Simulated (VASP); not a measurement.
# NaLiICl (Pmmm) in VASP: further runs

NaLiICl is run at these levels: PBEsol; tasks: single point.

Program: VASP 6.6.1. These are calculated values, not measurements. Logs are shortened: lines on timing, memory, paths and dates and some standing lists are left out, and cuts for length are marked.

## 1. The cell of the first run

The structure is orthorhombic, space group Pmmm (No. 47). Conventional cell: a = 3.969 Å, b = 4.214 Å, c = 6.215 Å, α = 90.00°, β = 90.00°, γ = 90.00°. Within 3.8 Å of Na (site symmetry mmm) lie 4 Cl at 2.89 Å and 2 I at 3.11 Å. Li (site symmetry mmm) has 4 I at 2.89 Å and 2 Cl at 3.11 Å within 3.8 Å. I (site symmetry mmm) has 4 Li at 2.89 Å and 2 Na at 3.11 Å within 3.8 Å. Cl (site symmetry mmm) has 4 Na at 2.89 Å and 2 Li at 3.11 Å within 3.8 Å.

## 2. Single point, PBEsol (strain -0.0300 x Voigt [1, -1, 0, 0, 0, 0])

INCAR

```
  PREC = Accurate
  ENCUT = 520
  EDIFF = 1E-7
  ISMEAR = 0
  SIGMA = 0.05
  LREAL = F
  LASPH = T
  NELM = 60
  ALGO = Normal
  ISIF = 2
  LWAVE = F
  LCHARG = T
  GGA = PS
  LELF = T
  LVHAR = T
  NBANDS = 20
```

KPOINTS

```
regular mesh
0
Gamma
  6 6 4
```

POSCAR

```
NaLiICl
1.0
    3.9688869200      0.0000000000      0.0000000000
    0.0000000000      4.2143850800      0.0000000000
    0.0000000000      0.0000000000      6.2153440000
Na Li I Cl
1 1 1 1
Direct
    0.5000000000      0.5000000000      0.5000000000
    0.0000000000      0.0000000000      0.0000000000
    0.5000000000      0.5000000000      0.0000000000
    0.0000000000      0.0000000000      0.5000000000
```

Potentials or basis: VASP PAW PBE potentials, release 64 (Na_pv, Li_sv, I, Cl).

Launch:

```sh
cat potpaw_PBE.64/Na_pv/POTCAR potpaw_PBE.64/Li_sv/POTCAR potpaw_PBE.64/I/POTCAR potpaw_PBE.64/Cl/POTCAR > POTCAR
mpirun -np 1 vasp_std > vasp.out
```

OUTCAR:

```text
PREC = Accurate
   ENCUT = 520
   EDIFF = 1E-7
   ISMEAR = 0
   LREAL = F
   LASPH = T
   NELM = 60
   ISIF = 2
   GGA = PS

 ion  position               nearest neighbor table
   1  0.500  0.500  0.500-   3 3.11   3 3.11
   2  0.000  0.000  0.000-   3 2.89   3 2.89   3 2.89   3 2.89
   3  0.500  0.500  0.000-   2 2.89   2 2.89   2 2.89   2 2.89   1 3.11   1 3.11
   4  0.000  0.000  0.500-

  LATTYP: Found a simple orthorhombic cell.
 ALAT       =     3.9688869200
 B/A-ratio  =     1.0618556701
 C/A-ratio  =     1.5660169023

  Lattice vectors:

 A1 = (   3.9688869200,   0.0000000000,   0.0000000000)
 A2 = (   0.0000000000,   4.2143850800,   0.0000000000)
 A3 = (   0.0000000000,   0.0000000000,   6.2153440000)

Analysis of symmetry for initial positions (statically):
=====================================================================
 Subroutine PRICEL returns:
 Original cell was already a primitive cell.

 Routine SETGRP: Setting up the symmetry group for a
 simple orthorhombic supercell.

 Subroutine GETGRP returns: Found  8 space group operations
 (whereof  8 operations were pure point group operations)
 out of a pool of  8 trial point group operations.

The static configuration has the point symmetry D_2h.

Analysis of symmetry for dynamics (positions and initial velocities):
=====================================================================
 Subroutine PRICEL returns:
 Original cell was already a primitive cell.

 Routine SETGRP: Setting up the symmetry group for a
 simple orthorhombic supercell.

 Subroutine GETGRP returns: Found  8 space group operations
 (whereof  8 operations were pure point group operations)
 out of a pool of  8 trial point group operations.

The dynamic configuration has the point symmetry D_2h.

 Subroutine INISYM returns: Found  8 space group operations
 (whereof  8 operations are pure point group operations),
 and found     1 'primitive' translations

----------------------------------------------------------------------------------------

                                     Primitive cell

  volume of cell :     103.9604

  direct lattice vectors                    reciprocal lattice vectors
     3.968886920  0.000000000  0.000000000     0.251959811  0.000000000  0.000000000
     0.000000000  4.214385080  0.000000000     0.000000000  0.237282541  0.000000000
     0.000000000  0.000000000  6.215344000     0.000000000  0.000000000  0.160892140

  length of vectors
     3.968886920  4.214385080  6.215344000     0.251959811  0.237282541  0.160892140

  position of ions in fractional coordinates (direct lattice)
     0.500000000  0.500000000  0.500000000
     0.000000000  0.000000000  0.000000000
     0.500000000  0.500000000  0.000000000
     0.000000000  0.000000000  0.500000000

  ion indices of the primitive-cell ions
   primitive index   ion index
                 1           1
                 2           2
                 3           3
                 4           4

----------------------------------------------------------------------------------------

 KPOINTS: regular mesh

Automatic generation of k-mesh.
 Grid dimensions read from file:
 generate k-points for:    6    6    4

 Generating k-lattice:

  Cartesian coordinates                     Fractional coordinates (reciprocal lattice)
     0.041993302  0.000000000  0.000000000     0.166666667  0.000000000  0.000000000
     0.000000000  0.039547090  0.000000000     0.000000000  0.166666667  0.000000000
     0.000000000  0.000000000  0.040223035     0.000000000  0.000000000  0.250000000

  Length of vectors
     0.041993302  0.039547090  0.040223035

  Shift w.r.t. Gamma in fractional coordinates (k-lattice)
     0.000000000  0.000000000  0.000000000

 Subroutine IBZKPT returns following result:
 ===========================================

 Found     48 irreducible k-points:

 Following reciprocal coordinates:
            Coordinates               Weight
  0.000000  0.000000  0.000000      1.000000
  0.166667  0.000000  0.000000      2.000000
  0.333333  0.000000  0.000000      2.000000
  0.500000  0.000000  0.000000      1.000000
  0.000000  0.166667  0.000000      2.000000
  0.166667  0.166667  0.000000      4.000000
[... 16 lines left out ...]
  0.333333  0.166667  0.250000      8.000000
  0.500000  0.166667  0.250000      4.000000
 [... further k-points ...]
   k-points           NKPTS =     48   k-points in BZ     NKDIM =     48   number of bands    NBANDS=     20
   number of dos      NEDOS =    301   number of ions     NIONS =      4
   total plane-waves  NPLWV =  46080
   dimension x,y,z NGX =    30 NGY =   32 NGZ =   48
   dimension x,y,z NGXF=    60 NGYF=   64 NGZF=   96
   ions per type =               1   1   1   1
   NGX,Y,Z   is equivalent  to a cutoff of  12.57, 12.62, 12.84 a.u.
   NGXF,Y,Z  is equivalent  to a cutoff of  25.13, 25.25, 25.68 a.u.
 SYSTEM =  unknown system
   PREC   = accura    normal or accurate (medium, high low for compatibility)
   ISTART =      0    job   : 0-new  1-cont  2-samecut
   ICHARG =      2    charge: 1-file 2-atom 10-const
   ISPIN  =      1    spin polarized calculation?
   LNONCOLLINEAR =      F non collinear calculations
   LSORBIT =      F    spin-orbit coupling
   LASPH  =      T    aspherical Exc in radial PAW
   ENCUT  =  520.0 eV  38.22 Ry    6.18 a.u.   7.38  7.84 11.56*2*pi/ulx,y,z
   NELM   =     60;   NELMIN=  2; NELMDL= -5     # of ELM steps
   EDIFF  = 0.1E-06   stopping-criterion for ELM
   LREAL  =      F    real-space projection
   EDIFFG = 0.1E-05   stopping-criterion for IOM
   NSW    =      0    number of steps for IOM
   IBRION =     -1    ionic relax: 0-MD 1-quasi-New 2-CG
   NFREE  =      0    steps in history (QN), initial steepest desc. (CG)
   ISIF   =      2    stress and relaxation
   ISYM   =      2    0-nonsym 1-usesym 2-fastsym
   POTIM  = 0.5000    time-step for ionic-motion
   TEBEG  =    0.0;   TEEND  =   0.0 temperature during run
   PSTRESS=    0.0 pullay stress
   NELECT =      24.0000    total number of electrons
   NUPDOWN=      -1.0000    fix difference up-down
   EMIN   =  10.00;   EMAX   =-10.00  energy-range for DOS
   EFERMI =   0.00;   METHOD = LEGACY
   ISMEAR =     0;   SIGMA  =   0.05  broadening in eV -4-tet -1-fermi 0-gaus
   EFERMI_NEDOS =   21; number of points for ismear=-14 and -15
   IALGO  =     38    algorithm
   IMIX   =      4    mixing-type and parameters
     AMIX     =   0.40;   BMIX     =  1.00
     AMIX_MAG =   1.60;   BMIX_MAG =  1.00
  volume/ion in A,a.u.               =      25.99       175.39
  Fermi-wavevector in a.u.,A,eV,Ry     =   1.004282  1.897819 13.722608  1.008583
  Thomas-Fermi vector in A             =   2.136888
   LORBIT       =      0    0 simple, 1 ext, 2 COOP (PROOUT), +10 PAW based schemes
   GGA     = PS    functional components
   LHFCALC =     F    Hartree Fock is set to
   AEXX    =    0.0000 exact exchange contribution
   IVDW    =     0    specifies the selected vdW correction
   LEPSILON=     F    determine dielectric tensor
   LRPA    =     F    only Hartree local field effects (RPA)
 non-spin polarized calculation
 Gauss-broadening in eV      SIGMA  =   0.05
  energy-cutoff  :      520.00
  volume of cell :      103.96
 maximum number of plane-waves:      2831
 NGX is ok and might be reduce to    30
   NGX = 15   NGY = 15   NGZ = 23

 number of electron      23.9999995 magnetization

 Free energy of the ion-electron system (eV)
  ---------------------------------------------------
  ext. energy  EPLUGINS =         0.00000000
  ---------------------------------------------------
  free energy    TOTEN  =       -12.92345237 eV

  energy without entropy =      -12.92345237  energy(sigma->0) =      -12.92345237

 E-fermi :   1.3123     XC(G=0):  -8.1053

 val. band max:        0.9374044795   @ k =   0.0000   0.5000   0.5000
 cond. band min:       4.7488600234   @ k =   0.0000   0.0000   0.0000
 fundamental gap:      3.8114555439
 Fermi energy:         1.3123488869

 k-point     1 :       0.0000    0.0000    0.0000
  band No.  band energies     occupation
      1     -43.7908      2.00000
      2     -21.0240      2.00000
      3     -20.9839      2.00000
      4     -20.9739      2.00000
      5     -12.2746      2.00000
      6     -10.5904      2.00000
[... 12 lines left out ...]
     19      10.4957      0.00000
     20      11.5025      0.00000

 k-point     2 :       0.1667    0.0000    0.0000
  band No.  band energies     occupation
      1     -43.7907      2.00000
      2     -21.0237      2.00000
      3     -20.9874      2.00000
      4     -20.9734      2.00000
      5     -12.2383      2.00000
      6     -10.5251      2.00000
[... 12 lines left out ...]
     19      10.0491      0.00000
     20      10.1987      0.00000

 k-point     3 :       0.3333    0.0000    0.0000
  band No.  band energies     occupation
      1     -43.7905      2.00000
      2     -21.0232      2.00000
      3     -20.9944      2.00000
      4     -20.9725      2.00000
      5     -12.1640      2.00000
      6     -10.3861      2.00000
[... 12 lines left out ...]
     19       9.8589      0.00000
     20      10.5736      0.00000

 k-point     4 :       0.5000    0.0000    0.0000
  band No.  band energies     occupation
      1     -43.7905      2.00000
      2     -21.0229      2.00000
      3     -20.9979      2.00000
      4     -20.9721      2.00000
      5     -12.1260      2.00000
      6     -10.3118      2.00000
[... 429 lines left out ...]
 k-point    23 :       0.3333    0.1667    0.2500
  band No.  band energies     occupation
      1     -43.7905      2.00000
      2     -21.0233      2.00000
      3     -20.9937      2.00000
      4     -20.9743      2.00000
      5     -12.1478      2.00000
      6     -10.3332      2.00000
[... 12 lines left out ...]
     19      10.1161      0.00000
     20      10.5270      0.00000

 k-point    24 :       0.5000    0.1667    0.2500
  band No.  band energies     occupation
      1     -43.7904      2.00000
      2     -21.0230      2.00000
      3     -20.9971      2.00000
      4     -20.9737      2.00000
      5     -12.1156      2.00000
      6     -10.2502      2.00000
[... 12 lines left out ...]
     19       9.9371      0.00000
     20      10.2254      0.00000

 [... further k-points ...]

------------------------ aborting loop because EDIFF is reached ----------------------------------------

  FORCE on cell =-STRESS in cart. coord.  units (eV):
  Direction    XX          YY          ZZ          XY          YZ          ZX
  --------------------------------------------------------------------------------------
  -------------------------------------------------------------------------------------
  Total       -0.0177130     -1.2449360     -0.6726491     -0.0000000      0.0000000      0.0000000
  in kB       -0.2729825    -19.1862236    -10.3664739     -0.0000000      0.0000000      0.0000000
  external PRESSURE =      -9.9418933 kB  Pullay stress =       0.0000000 kB

 VOLUME and BASIS-vectors are now :
 -----------------------------------------------------------------------------
  energy-cutoff  :      520.00
  volume of cell :      103.96
      direct lattice vectors                 reciprocal lattice vectors
     3.968886920  0.000000000  0.000000000     0.251959811  0.000000000  0.000000000
     0.000000000  4.214385080  0.000000000     0.000000000  0.237282541  0.000000000
     0.000000000  0.000000000  6.215344000     0.000000000  0.000000000  0.160892140

 POSITION                                       TOTAL-FORCE (eV/Angst)
 -----------------------------------------------------------------------------------
      1.98444      2.10719      3.10767         0.000000      0.000000      0.000000
      0.00000      0.00000      0.00000         0.000000      0.000000      0.000000
      1.98444      2.10719      0.00000         0.000000      0.000000      0.000000
      0.00000      0.00000      3.10767         0.000000      0.000000      0.000000
 -----------------------------------------------------------------------------------
    total drift:                                0.000000      0.000000      0.000000

  FREE ENERGIE OF THE ION-ELECTRON SYSTEM (eV)
  ---------------------------------------------------
  free  energy   TOTEN  =       -12.9234523728 eV

  energy  without entropy=      -12.9234523728  energy(sigma->0) =      -12.92345237
```

Run time: 78 s. Hardware: 1 thread of Intel Xeon Platinum 8488C (Sapphire Rapids), shared host; peak memory 0.27 GiB.

Results:

```yaml
Free_energy: -12.9235 eV
Band_gap_on_the_k_mesh: 3.81 eV (least direct gap 4.06 eV)
```

Levels at points of the mesh, in eV from the valence-band top:
```
           k point  band 9  band 10  band 11  band 12  band 13  band 14  band 15  band 16
(0.00, 0.00, 0.00)   -1.14    -0.71    -0.52    -0.25     3.81     5.08     6.10     8.70
(0.50, 0.00, 0.00)   -1.63    -1.28    -1.23    -0.39     5.37     6.17     6.47     6.89
(0.00, 0.50, 0.00)   -1.71    -1.42    -1.00     0.00     5.82     6.17     6.84     7.11
(0.50, 0.50, 0.00)   -1.61    -1.60    -1.45    -0.95     4.44     5.82     5.88     6.00
(0.00, 0.00, 0.50)   -1.31    -1.04    -0.95    -0.39     5.30     5.92     6.42     7.27
(0.50, 0.00, 0.50)   -1.22    -1.05    -0.77    -0.38     4.49     5.01     6.25     7.40
(0.00, 0.50, 0.50)   -1.01    -1.00    -0.80     0.00     4.47     5.41     6.97     7.21
(0.50, 0.50, 0.50)   -2.03    -1.96    -1.47    -1.14     5.25     6.90     6.94     7.22
```

Caveat: the cell differs from its parent crystal (strain -0.0300 x Voigt [1, -1, 0, 0, 0, 0]); the cutoff is under 1.25 times the usual one of these potentials, so pressure, stress and relaxed cells hold a basis-set (Pulay) error; the PAW data sets were made with another functional, which shifts forces and pressure a little; spin-orbit coupling is left out, which moves the levels of the heavy elements. A k mesh can miss the band edges.

[end of part 1 of 2]
